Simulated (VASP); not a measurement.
# ScIn3 (Pm-3m) in VASP: electric field gradients with r2SCAN

Aim: the electric field gradients of ScIn3 with r2SCAN.

Program: VASP 6.6.1. These are calculated values, not measurements. Logs are shortened: lines on timing, memory, paths and dates and some standing lists are left out, and cuts for length are marked.

### 1 The cell of the first run

Symmetry: Pm-3m, No. 221, cubic system. The conventional cell has a = 4.496 Å, b = 4.496 Å, c = 4.496 Å, α = 90.00°, β = 90.00°, γ = 90.00°. Sc (site symmetry m-3m) has 12 In at 3.18 Å within 4.2 Å. Within 4.2 Å of In (site symmetry 4/mmm) lie 4 Sc at 3.18 Å and 8 In at 3.18 Å.

### 2 Electric field gradients, r2SCAN

The input, POSCAR:

```
ScIn3
1.0
    4.4956941800      0.0000000000      0.0000000000
    0.0000000000      4.4956941800      0.0000000000
    0.0000000000      0.0000000000      4.4956941800
Sc In
1 3
Direct
    0.0000000000      0.0000000000      0.0000000000
    0.0000000000      0.5000000000      0.5000000000
    0.5000000000      0.5000000000      0.0000000000
    0.5000000000      0.0000000000      0.5000000000
```

The input, INCAR.step1:

```
SYSTEM = ScIn3
ALGO = Normal
EDIFF = 1E-4
ENCUT = 520
GGA = PE
ISMEAR = -1
LASPH = .TRUE.
LCHARG = .FALSE.
LREAL = .FALSE.
LWAVE = .TRUE.
NBANDS = 33
NELM = 100
PREC = Accurate
SIGMA = 0.03
```

The input, INCAR.step2:

```
SYSTEM = ScIn3
ALGO = Normal
EDIFF = 1E-8
ENCUT = 520
ISIF = 2
ISMEAR = -1
ISTART = 1
LASPH = .TRUE.
LCHARG = .FALSE.
LEFG = .TRUE.
LMIXTAU = .TRUE.
LREAL = .FALSE.
LWAVE = .FALSE.
METAGGA = R2SCAN
NBANDS = 33
NELM = 100
PREC = Accurate
SIGMA = 0.03
```

The input, KPOINTS:

```
k-points
0
G
  9 9 9
  0 0 0
```

Potentials or basis: VASP PAW PBE potentials, release 64 (Sc_sv, In_d).

Launch:

```
> cat potpaw_PBE.64/Sc_sv/POTCAR potpaw_PBE.64/In_d/POTCAR > POTCAR
> cp INCAR.step1 INCAR
> mpirun -np 1 vasp_std > vasp.out
> cp INCAR.step2 INCAR
> mpirun -np 1 vasp_std > vasp.out
```

OUTCAR:

```text
SYSTEM = ScIn3
   EDIFF = 1E-8
   ENCUT = 520
   ISIF = 2
   ISMEAR = -1
   ISTART = 1
   LASPH = .TRUE.
   LREAL = .FALSE.
   METAGGA = R2SCAN
   NELM = 100
   PREC = Accurate

 ion  position               nearest neighbor table
   1  0.000  0.000  0.000-   2 3.18   3 3.18   4 3.18   2 3.18   4 3.18   2 3.18   3 3.18   2 3.18
                             3 3.18   4 3.18   4 3.18   3 3.18
   2  0.000  0.500  0.500-   1 3.18   3 3.18   4 3.18   1 3.18   3 3.18   1 3.18   4 3.18   1 3.18
                             3 3.18   4 3.18   3 3.18   4 3.18
   3  0.500  0.500  0.000-   1 3.18   2 3.18   4 3.18   2 3.18   4 3.18   1 3.18   4 3.18   4 3.18
                             1 3.18   2 3.18   2 3.18   1 3.18
   4  0.500  0.000  0.500-   1 3.18   2 3.18   3 3.18   1 3.18   3 3.18   2 3.18   3 3.18   3 3.18
                             1 3.18   2 3.18   1 3.18   2 3.18

  LATTYP: Found a simple cubic cell.
 ALAT       =     4.4956941800

  Lattice vectors:

 A1 = (   4.4956941800,   0.0000000000,   0.0000000000)
 A2 = (   0.0000000000,   4.4956941800,   0.0000000000)
 A3 = (   0.0000000000,   0.0000000000,   4.4956941800)

Analysis of symmetry for initial positions (statically):
=====================================================================
 Subroutine PRICEL returns:
 Original cell was already a primitive cell.

 Routine SETGRP: Setting up the symmetry group for a
 simple cubic supercell.

 Subroutine GETGRP returns: Found 48 space group operations
 (whereof 48 operations were pure point group operations)
 out of a pool of 48 trial point group operations.

The static configuration has the point symmetry O_h .

Analysis of symmetry for dynamics (positions and initial velocities):
=====================================================================
 Subroutine PRICEL returns:
 Original cell was already a primitive cell.

 Routine SETGRP: Setting up the symmetry group for a
 simple cubic supercell.

 Subroutine GETGRP returns: Found 48 space group operations
 (whereof 48 operations were pure point group operations)
 out of a pool of 48 trial point group operations.

The dynamic configuration has the point symmetry O_h .

 Subroutine INISYM returns: Found 48 space group operations
 (whereof 48 operations are pure point group operations),
 and found     1 'primitive' translations

----------------------------------------------------------------------------------------

                                     Primitive cell

  volume of cell :      90.8637

  direct lattice vectors                    reciprocal lattice vectors
     4.495694180  0.000000000  0.000000000     0.222435059  0.000000000  0.000000000
     0.000000000  4.495694180  0.000000000     0.000000000  0.222435059  0.000000000
     0.000000000  0.000000000  4.495694180     0.000000000  0.000000000  0.222435059

  length of vectors
     4.495694180  4.495694180  4.495694180     0.222435059  0.222435059  0.222435059

  position of ions in fractional coordinates (direct lattice)
     0.000000000  0.000000000  0.000000000
     0.000000000  0.500000000  0.500000000
     0.500000000  0.500000000  0.000000000
     0.500000000  0.000000000  0.500000000

  ion indices of the primitive-cell ions
   primitive index   ion index
                 1           1
                 2           2
                 3           3
                 4           4

----------------------------------------------------------------------------------------

 KPOINTS: k-points

Automatic generation of k-mesh.
 Grid dimensions read from file:
 generate k-points for:    9    9    9

 Generating k-lattice:

  Cartesian coordinates                     Fractional coordinates (reciprocal lattice)
     0.024715007  0.000000000  0.000000000     0.111111111  0.000000000  0.000000000
     0.000000000  0.024715007  0.000000000     0.000000000  0.111111111  0.000000000
     0.000000000  0.000000000  0.024715007     0.000000000  0.000000000  0.111111111

  Length of vectors
     0.024715007  0.024715007  0.024715007

  Shift w.r.t. Gamma in fractional coordinates (k-lattice)
     0.000000000  0.000000000  0.000000000

 Subroutine IBZKPT returns following result:
 ===========================================

 Found     35 irreducible k-points:

 Following reciprocal coordinates:
            Coordinates               Weight
  0.000000  0.000000  0.000000      1.000000
  0.111111  0.000000  0.000000      6.000000
  0.222222  0.000000  0.000000      6.000000
  0.333333  0.000000  0.000000      6.000000
  0.444444  0.000000  0.000000      6.000000
  0.111111  0.111111  0.000000     12.000000
[... 16 lines left out ...]
  0.333333  0.333333  0.111111     24.000000
  0.444444  0.333333  0.111111     48.000000
 [... further k-points ...]
   k-points           NKPTS =     35   k-points in BZ     NKDIM =     35   number of bands    NBANDS=     33
   number of dos      NEDOS =    301   number of ions     NIONS =      4
   total plane-waves  NPLWV =  46656
   dimension x,y,z NGX =    36 NGY =   36 NGZ =   36
   dimension x,y,z NGXF=    72 NGYF=   72 NGZF=   72
   ions per type =               1   3
   NGX,Y,Z   is equivalent  to a cutoff of  13.31, 13.31, 13.31 a.u.
   NGXF,Y,Z  is equivalent  to a cutoff of  26.62, 26.62, 26.62 a.u.
 SYSTEM =  ScIn3
   PREC   = accura    normal or accurate (medium, high low for compatibility)
   ISTART =      1    job   : 0-new  1-cont  2-samecut
   ICHARG =      0    charge: 1-file 2-atom 10-const
   ISPIN  =      1    spin polarized calculation?
   LNONCOLLINEAR =      F non collinear calculations
   LSORBIT =      F    spin-orbit coupling
   LASPH  =      T    aspherical Exc in radial PAW
   ENCUT  =  520.0 eV  38.22 Ry    6.18 a.u.   8.36  8.36  8.36*2*pi/ulx,y,z
   NELM   =    100;   NELMIN=  2; NELMDL=  0     # of ELM steps
   EDIFF  = 0.1E-07   stopping-criterion for ELM
   LREAL  =      F    real-space projection
   EDIFFG = 0.1E-06   stopping-criterion for IOM
   NSW    =      0    number of steps for IOM
   IBRION =     -1    ionic relax: 0-MD 1-quasi-New 2-CG
   NFREE  =      0    steps in history (QN), initial steepest desc. (CG)
   ISIF   =      2    stress and relaxation
   ISYM   =      2    0-nonsym 1-usesym 2-fastsym
   POTIM  = 0.5000    time-step for ionic-motion
   TEBEG  =    0.0;   TEEND  =   0.0 temperature during run
   PSTRESS=    0.0 pullay stress
   NELECT =      50.0000    total number of electrons
   NUPDOWN=      -1.0000    fix difference up-down
   EMIN   =  10.00;   EMAX   =-10.00  energy-range for DOS
   EFERMI =   0.00;   METHOD = LEGACY
   ISMEAR =    -1;   SIGMA  =   0.03  broadening in eV -4-tet -1-fermi 0-gaus
   EFERMI_NEDOS =   21; number of points for ismear=-14 and -15
   IALGO  =     38    algorithm
   IMIX   =      4    mixing-type and parameters
     AMIX     =   0.40;   BMIX     =  1.00
     AMIX_MAG =   1.60;   BMIX_MAG =  1.00
  volume/ion in A,a.u.               =      22.72       153.29
  Fermi-wavevector in a.u.,A,eV,Ry     =   1.341533  2.535130 24.486557  1.799711
  Thomas-Fermi vector in A             =   2.469759
   LORBIT       =      0    0 simple, 1 ext, 2 COOP (PROOUT), +10 PAW based schemes
   METAGGA = R2SCAN    functional components
   LHFCALC =     F    Hartree Fock is set to
   AEXX    =    0.0000 exact exchange contribution
   IVDW    =     0    specifies the selected vdW correction
   LEPSILON=     F    determine dielectric tensor
   LRPA    =     F    only Hartree local field effects (RPA)
 non-spin polarized calculation
  energy-cutoff  :      520.00
  volume of cell :       90.86
 maximum number of plane-waves:      2469
 NGX is ok and might be reduce to    36
   NGX = 17   NGY = 17   NGZ = 17

 number of electron      50.0000041 magnetization

 Free energy of the ion-electron system (eV)
  ---------------------------------------------------
  ext. energy  EPLUGINS =         0.00000000
  ---------------------------------------------------
  free energy    TOTEN  =       -80.70129404 eV

  energy without entropy =      -80.69794308  energy(sigma->0) =      -80.69961856

 E-fermi :   8.1044     XC(G=0): -11.6525

 val. band max:        8.0858780427   @ k =   0.3333   0.1111   0.0000
 cond. band min:       8.1693649481   @ k =   0.2222   0.2222   0.1111
 fundamental gap:      0.0834869054
 Fermi energy:         8.1044434324

 k-point     1 :       0.0000    0.0000    0.0000
  band No.  band energies     occupation
      1     -44.0634      2.00000
      2     -21.7411      2.00000
      3     -21.7411      2.00000
      4     -21.7411      2.00000
      5      -7.5199      2.00000
      6      -7.5087      2.00000
[... 25 lines left out ...]
     32      12.7193      0.00000
     33      12.7193      0.00000

 k-point     2 :       0.1111    0.0000    0.0000
  band No.  band energies     occupation
      1     -44.0634      2.00000
      2     -21.7423      2.00000
      3     -21.7411      2.00000
      4     -21.7411      2.00000
      5      -7.5041      2.00000
      6      -7.5038      2.00000
[... 25 lines left out ...]
     32      12.7748      0.00000
     33      12.7748      0.00000
[... 754 lines left out ...]
     32      11.7325      0.00000
     33      13.8358      0.00000

 k-point    24 :       0.4444    0.3333    0.1111
  band No.  band energies     occupation
      1     -44.0629      2.00000
      2     -21.7497      2.00000
      3     -21.7476      2.00000
      4     -21.7423      2.00000
      5      -7.3544      2.00000
      6      -7.3087      2.00000
[... 25 lines left out ...]
     32      12.2144      0.00000
     33      13.1997      0.00000

 [... further k-points ...]

------------------------ aborting loop because EDIFF is reached ----------------------------------------

  FORCE on cell =-STRESS in cart. coord.  units (eV):
  Direction    XX          YY          ZZ          XY          YZ          ZX
  --------------------------------------------------------------------------------------
  -------------------------------------------------------------------------------------
  Total        0.0653961      0.0653961      0.0653961      0.0000000      0.0000000      0.0000000
  in kB        1.1531134      1.1531134      1.1531134      0.0000000      0.0000000      0.0000000
  external PRESSURE =       1.1531134 kB  Pullay stress =       0.0000000 kB

 VOLUME and BASIS-vectors are now :
 -----------------------------------------------------------------------------
  energy-cutoff  :      520.00
  volume of cell :       90.86
      direct lattice vectors                 reciprocal lattice vectors
     4.495694180  0.000000000  0.000000000     0.222435059  0.000000000  0.000000000
     0.000000000  4.495694180  0.000000000     0.000000000  0.222435059  0.000000000
     0.000000000  0.000000000  4.495694180     0.000000000  0.000000000  0.222435059

 POSITION                                       TOTAL-FORCE (eV/Angst)
 -----------------------------------------------------------------------------------
      0.00000      0.00000      0.00000         0.000000      0.000000      0.000000
      0.00000      2.24785      2.24785         0.000000      0.000000      0.000000
      2.24785      2.24785      0.00000         0.000000      0.000000      0.000000
      2.24785      0.00000      2.24785         0.000000      0.000000      0.000000
 -----------------------------------------------------------------------------------
    total drift:                                0.000000      0.000000      0.000000

  FREE ENERGIE OF THE ION-ELECTRON SYSTEM (eV)
  ---------------------------------------------------
  free  energy   TOTEN  =       -80.7012940367 eV

  energy  without entropy=      -80.6979430803  energy(sigma->0) =      -80.69961856

 Electric field gradients (V/A^2)
---------------------------------------------------------------------
 ion       V_xx      V_yy      V_zz      V_xy      V_xz      V_yz
---------------------------------------------------------------------
   1      -0.000    -0.000     0.000    -0.000     0.000    -0.000
   2      99.830   -49.915   -49.915    -0.000     0.000    -0.000
   3     -49.915   -49.915    99.830    -0.000    -0.000     0.000
   4     -49.915    99.830   -49.915     0.000     0.000     0.000
---------------------------------------------------------------------

 Electric field gradients after diagonalization (V/A^2)
 (convention: |V_zz| > |V_xx| > |V_yy|)
----------------------------------------------------------------------
 ion       V_xx      V_yy      V_zz     asymmetry (V_yy - V_xx)/ V_zz
----------------------------------------------------------------------
   1      -0.000     0.000    -0.000      -1.152
   2     -49.915   -49.915    99.830       0.000
   3     -49.915   -49.915    99.830       0.000
   4     -49.915   -49.915    99.830       0.000
----------------------------------------------------------------------

           NMR quadrupolar parameters

 Cq : quadrupolar parameter    Cq=e*Q*V_zz/h
 eta: asymmetry parameters     (V_yy - V_xx)/ V_zz
 Q  : nuclear electric quadrupole moment in mb (millibarn)
----------------------------------------------------------------------
 ion       Cq(MHz)       eta       Q (mb)
----------------------------------------------------------------------
   1      -0.000      -1.152       1.000
   2       0.241       0.000       1.000
   3       0.241       0.000       1.000
   4       0.241       0.000       1.000
----------------------------------------------------------------------
```

Wall time 7.7 min (1 thread of Intel Xeon Platinum 8259CL at 2.50GHz (Skylake/Cascade Lake), shared host); peak memory 0.27 GiB.

Results:

| Property | Result |
| --- | --- |
| Free energy | -80.7013 eV |
| Pressure | 0.1 GPa |
| Band gap on the k mesh | zero (bands 25 and 26 overlap by 3.34 eV) |
| Largest electric field gradient by atom | Sc -0.0; In +99.8 V/Å² |

Levels at points of the mesh, in eV from the Fermi level:
| k point | band 23 | band 24 | band 25 | band 26 | band 27 | band 28 |
| --- | --- | --- | --- | --- | --- | --- |
| (0.00, 0.00, 0.00) | -2.16 | -2.16 | -2.16 | 1.41 | 1.41 | 1.41 |

Electric field gradients, principal values (V/Å²):
```csv
atom,least,middle,greatest (by size)
1 Sc,0.000,0.000,0.000
2 In,-49.915,-49.915,99.830
3 In,-49.915,-49.915,99.830
4 In,-49.915,-49.915,99.830
```

Caveat: without QUAD_EFG the Cq values of the log hold for a quadrupole moment of 1 mb, not for the nuclei; the PAW data sets were made with another functional, which shifts forces and pressure a little; spin-orbit coupling is left out, which moves the levels of the heavy elements.
